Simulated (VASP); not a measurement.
Input of a VASP 6.6.1 run:

INCAR

```
SYSTEM = TiAgHg2
PREC     = Accurate       ! precision mode
ENCUT    = 520            ! plane-wave cutoff, eV
EDIFF    = 1E-6           ! SCF threshold, eV
ISMEAR   = -1             ! smearing method
SIGMA    = 0.03           ! smearing width, eV
LREAL    = .FALSE.        ! projectors in reciprocal space
LASPH    = .TRUE.         ! aspherical terms in the spheres
NELM     = 100            ! most SCF steps
ALGO     = Normal         ! electronic algorithm
ISIF     = 2              ! what is computed and relaxed
LWAVE    = .FALSE.        ! write WAVECAR
LCHARG   = .FALSE.        ! write CHGCAR
GGA      = PS             ! functional
NBANDS   = 32             ! bands
```

Contents of KPOINTS:

```
Automatic mesh
0
G
  8 8 8
  0 0 0
```

POSCAR

```
TiAgHg2
1.0
    4.2330000000      0.0000000000      0.0000000000
    0.0000000000      4.2330000000      0.0000000000
    0.0000000000      0.0000000000      4.0600000000
Ti Ag Hg
1 1 2
Direct
    0.5000000000      0.5000000000      0.0000000000
    0.0000000000      0.0000000000      0.0000000000
    0.0000000000      0.5000000000      0.5000000000
    0.5000000000      0.0000000000      0.5000000000
```

Potentials or basis: VASP PAW PBE potentials, release 64 (Ti_sv, Ag, Hg).

Run with:

```console
$ cat potpaw_PBE.64/Ti_sv/POTCAR potpaw_PBE.64/Ag/POTCAR potpaw_PBE.64/Hg/POTCAR > POTCAR
$ mpirun -np 1 vasp_std > vasp.out
```

Question: What does it give for the band gap on the k mesh?

Answer: Zero (an odd number of electrons rules out a gap without spin polarisation).

Question: What does it give for the pressure?

Answer: 2.7 GPa.

Stress tensor (GPa, compression positive):
```
2.99 0.00 0.00
0.00 2.99 0.00
0.00 0.00 2.05
```

Caveat: the cell differs from its parent crystal (equal xx and yy strain of +2 %); the PAW data sets were made with another functional, which shifts forces and pressure a little; spin-orbit coupling is left out, which moves the levels of the heavy elements.

Timing: the PBEsol single point behind this (4 atoms in its input) took 72 s (wall time) on one MPI rank of AMD EPYC 9R45 (Zen 5). The host was shared, so the time is rough.
